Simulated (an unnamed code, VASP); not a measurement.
# ZnPS3 in two plane-wave programs, part 2 of 2

Wanted: the spread between two codes on one cell, functional and k mesh. The cell is taken from a series of runs on this material, whose earlier steps may have relaxed, scaled, displaced or heated it; both programs get it as it stands.

VASP 6.6.1 and the unnamed code.

So far: The structure; the unnamed code: single point, LDA; VASP: single point, LDA; Comparison.

### 5. VASP: single point, r2SCAN

Level of this step: r2SCAN; plane waves and PAW (Zn, P, S) (VASP).

A single point takes one fixed geometry, so differences don't come from the geometry; what else differs is listed under the comparison.

Input file INCAR:

```
SYSTEM = ZnPS3
PREC = Accurate
ENCUT = 550
EDIFF = 1E-06
NELM = 120
ISMEAR = 0
SIGMA = 0.01
LREAL = .FALSE.
ALGO = Normal
METAGGA = R2SCAN
LASPH = .TRUE.
NBANDS = 45
LORBIT = 11
LWAVE = .FALSE.
LCHARG = .FALSE.
ISIF = 2
GGA_COMPAT = .FALSE.
EFERMI = MIDGAP
LMIXTAU = .TRUE.
KPAR = 2
```

Input file POSCAR:

```
ZnPS3
1.0
    2.9241439516     -5.0686337764      0.0002131003
    2.9241439516      5.0686337764      0.0002131003
   -1.9314010456      0.0000000000      6.3013826400
Zn P S
2 2 6
Direct
    0.6674819479      0.3325180521      0.0000000000
    0.3325180521      0.6674819479      0.0000000000
    0.9420357264      0.9420357264      0.8265338672
    0.0579642736      0.0579642736      0.1734661328
    0.5801548021      0.9164201668      0.7487598531
    0.0835798332      0.4198451979      0.2512401469
    0.7465943414      0.7465943414      0.2505942246
    0.2534056586      0.2534056586      0.7494057754
    0.4198451979      0.0835798332      0.2512401469
    0.9164201668      0.5801548021      0.7487598531
```

Input file KPOINTS:

```
Automatic mesh
0
Gamma
6 6 4
0 0 0
```

PAW data sets: Zn, P and S (PBE family, release 64).

On the command line:

```
$ mpirun -np 2 vasp_std
```

Numbers of over 12 decimals in the logs are rounded to 6 here.

The log of the run:

```text
[banner, memory and clock lines left out]
running    2 mpi-ranks, on    1 nodes
[...]
[... a notice as in an earlier step ...]

 LDA part: xc-table for (None), standard interpolation
 POSCAR, INCAR and KPOINTS ok, starting setup
[...]
entering main loop
       N       E                     dE             d eps       ncg     rms          rms(c)
DAV:   1     0.530941486384E+03    0.53094E+03   -0.32395E+04  4230   0.170E+03
DAV:   2    -0.213741049067E+02   -0.55232E+03   -0.52804E+03  4502   0.387E+02
DAV:   3    -0.991499694361E+02   -0.77776E+02   -0.76286E+02  4849   0.144E+02
DAV:   4    -0.102385036655E+03   -0.32351E+01   -0.32031E+01  5196   0.302E+01
[...]
DAV:  18    -0.889551347243E+02   -0.10845E-05   -0.23975E-06  3872   0.161E-02    0.889E-03
DAV:  19    -0.889551439526E+02   -0.92283E-05   -0.65421E-06  4713   0.163E-02    0.477E-03
DAV:  20    -0.889551430865E+02    0.86610E-06   -0.10926E-06  2703   0.663E-03
   1 F= -.88955143E+02 E0= -.88955143E+02  d E =0.000000E+00
```

OUTCAR, selected parts (step 5):

```text
  Total        3.9106370      3.8245224      3.9155185      0.0000000      0.0000000     -0.0300680
  in kB       33.5423028     32.8036807     33.5841723      0.0000000      0.0000000     -0.2578990
  external PRESSURE =      33.3100519 kB  Pullay stress =       0.0000000 kB

 POSITION                                       TOTAL-FORCE (eV/Angst)
 -----------------------------------------------------------------------------------
      2.92414     -1.69781      0.00021         0.000000      0.004130      0.000000
      2.92414      1.69781      0.00021         0.000000     -0.004130      0.000000
      3.91293      0.00000      5.20871        -0.011264     -0.000000     -0.062261
      0.00396      0.00000      1.09310         0.011264     -0.000000      0.062261
      2.93005      1.70441      4.71854         0.176996     -0.298402     -0.109246
      0.98684      1.70441      1.58327        -0.176996     -0.298402      0.109246
      3.88230      0.00000      1.57941         0.345306     -0.000000      0.099354
      0.03459      0.00000      4.72240        -0.345306     -0.000000     -0.099354
      0.98684     -1.70441      1.58327        -0.176996      0.298402      0.109246
      2.93005     -1.70441      4.71854         0.176996      0.298402     -0.109246
 -----------------------------------------------------------------------------------
    total drift:                               -0.000000     -0.000000      0.000000

  FREE ENERGIE OF THE ION-ELECTRON SYSTEM (eV)
  ---------------------------------------------------
  free  energy   TOTEN  =       -88.9551430865 eV

  energy  without entropy=      -88.9551430865  energy(sigma->0) =      -88.95514309

[... 1 part as in an earlier step ...]

[... 2 further parts left out ...]
[key lines of the parts left out:]
E-fermi :   5.3565
```

The run ends at a pressure of 3.33 GPa, with forces up to 0.36 eV/Å.

### 6. The unnamed code: single point, r2SCAN

The same cell, functional and mesh now go to the unnamed code, which takes its cutoff from its data sets.

The cell is taken from a series of runs on this material, whose earlier steps may have relaxed, scaled, displaced or heated it; both programs get it as it stands.

Input file input.yaml:

```yaml
crystal:
  lattice:
    - [2.9241439516, -5.0686337764, 0.0002131003]
    - [2.9241439516, 5.0686337764, 0.0002131003]
    - [-1.9314010456, 0.0, 6.30138264]
  atoms:
    - { symbol: Zn, position: [0.6674819479, 0.3325180521, 0.0] }
    - { symbol: Zn, position: [0.3325180521, 0.6674819479, 0.0] }
    - { symbol: P, position: [0.9420357264, 0.9420357264, 0.8265338672] }
    - { symbol: P, position: [0.0579642736, 0.0579642736, 0.1734661328] }
    - { symbol: S, position: [0.5801548021, 0.9164201668, 0.7487598531] }
    - { symbol: S, position: [0.0835798332, 0.4198451979, 0.2512401469] }
    - { symbol: S, position: [0.7465943414, 0.7465943414, 0.2505942246] }
    - { symbol: S, position: [0.2534056586, 0.2534056586, 0.7494057754] }
    - { symbol: S, position: [0.4198451979, 0.0835798332, 0.2512401469] }
    - { symbol: S, position: [0.9164201668, 0.5801548021, 0.7487598531] }
kpoints:
  mp_grid: { grid: [6, 6, 4] }
  band_path:
    path:
      - [0.0, 0.0, 0.0]
      - [-0.5, 0.5, 0.0]
      - [-0.5, 0.5, 0.5]
      - [0.0, 0.0, 0.5]
      - [-0.5, 0.0, 0.5]
      - [-0.5, 0.0, 0.0]
      - [0.3333333333, 0.3333333333, -0.5]
      - [0.3333333333, 0.3333333333, 0.25]
    npoints: 1
hamiltonian:
  xc: r2scan
scf:
  occupations: { method: fixed }
  n_extra_bands: 7
output:
  eigenvalues: true
  forces: true
  stress: true
  write_density: true
  write_potential: true
  elf: true
  volumetric_format: npy
```

On the command line:

```
$ dft run input.yaml --threads 8 --pin off --max-ram 55296MiB --backend cuda --events-out ev --progress --plain --runs-dir out --devices 1 --max-vram 24GiB
```

The log of the run:

```text
[...]
GPUs: using 1 of 1 available (devices: 1).
[...]
GPU FFT provider: cuFFT
GPU libraries: cuBLAS 13.8.2, cuFFT 12.4.0, cuSOLVER 12.3.4
Crystal: 10 atoms, lattice volume = 186.795 Å³
Basis set: ecut = 500 eV, 4747 PW (Γ), exchange–correlation on 180×180×200 points (64 copies of the dense FFT grid, shifted against one another)
[...]
k-point 0: bands = [... 31 lower, 5.2435, 5.3282, 5.7544, 5.8001, 8.9889, 10.0224, 10.0244, 10.3110, ... 3 higher]
  k-point 1: bands = [... 31 lower, 5.2427, 5.2455, 5.8078, 5.8217, 9.1899, 10.0960, 10.2819, 10.2971, ... 3 higher]
  k-point 2: bands = [... 31 lower, 5.1775, 5.2523, 5.8213, 5.8828, 9.3476, 9.9574, 10.2171, 10.3428, ... 3 higher]
  k-point 46: bands = [... 31 lower, 4.4167, 5.2152, 5.6889, 5.7686, 9.5059, 9.6382, 9.9649, 10.1757, ... 3 higher]
[key lines of the parts left out:]
SCF converged after 8 iterations
Free energy (F): -13609.601061 eV
Fermi energy:    6.284086 eV
P = ⅓ Tr σ = 3.7334 GPa (37.334 kbar)
```

Elapsed: 2.8 s, on 1 × NVIDIA H100 80GB HBM3 with 8 threads of AMD EPYC 7R13 (Zen 3), shared host; peak memory 1.4 GiB.

### 7. Comparison

What differs besides the data sets and the points named for the pairs above, as far as they apply: VASP keeps PBE cores, the unnamed code makes them for the functional; fixed occupations in the unnamed code, narrow Gaussian smearing in VASP; the cutoff is 500 eV in the unnamed code and 550 eV in VASP. Total energies have different zeros and are not compared.

Compared:

```
              quantity  unnamed  VASP  difference
        pressure (GPa)    3.73   3.33       +0.40
gap on the k mesh (eV)   2.705  2.742      -0.037
```

Forces (eV/Å; atoms numbered as in POSCAR):

```
atom        unnamed x, y, z           VASP x, y, z
 Zn1    0.000, 0.004, 0.000    0.000, 0.004, 0.000
 Zn2   0.000, -0.004, 0.000   0.000, -0.004, 0.000
  P3  -0.011, 0.000, -0.052  -0.011, 0.000, -0.062
  P4    0.011, 0.000, 0.052    0.011, 0.000, 0.062
  S5  0.121, -0.200, -0.131  0.177, -0.298, -0.109
  S6  -0.121, -0.200, 0.131  -0.177, -0.298, 0.109
  S7    0.232, 0.000, 0.119    0.345, 0.000, 0.099
  S8  -0.232, 0.000, -0.119  -0.345, 0.000, -0.099
  S9   -0.121, 0.200, 0.131   -0.177, 0.298, 0.109
 S10   0.121, 0.200, -0.131   0.177, 0.298, -0.109
```

The forces differ by 52 meV/Å r.m.s., which is 31.7 % of the r.m.s. force of 0.163 eV/Å (both taken over all components). A gap on the mesh is an upper bound, since the band edges may lie between its points.

### 8. Summary of results

```json
{
  "r.m.s. force difference (single point, LDA)": "52 meV/Å",
  "difference in gap on the k mesh (single point, LDA)": "-0.042 eV",
  "r.m.s. force difference (single point, r2SCAN)": "52 meV/Å"
}
```

What this shows: The r.m.s. force difference is 52 meV/Å (single point, LDA), beyond the 12 meV/Å picked in this series as the mark of a large difference. What causes the difference of the single point, LDA pair stays open here. What causes the difference of the single point, r2SCAN pair stays open here. Such differences can come from data sets, numerical settings and the points named under the comparisons, not from the functional's error against experiment.

[Lines on the potential files, build, host, timing and source positions are cut from VASP's logs without a mark.]

[Logs are printed without paths, hosts, clocks, repeated set-up lines and the standing remarks that a program may print on its own settings, such as how far it seeks lower states.]

[Hosts, paths, dates, database ids (printed as entryN), source tags and the programs' standing remarks are cut or masked in the printed files.]

[VASP runs that did not converge can be left out without a line of their own.]
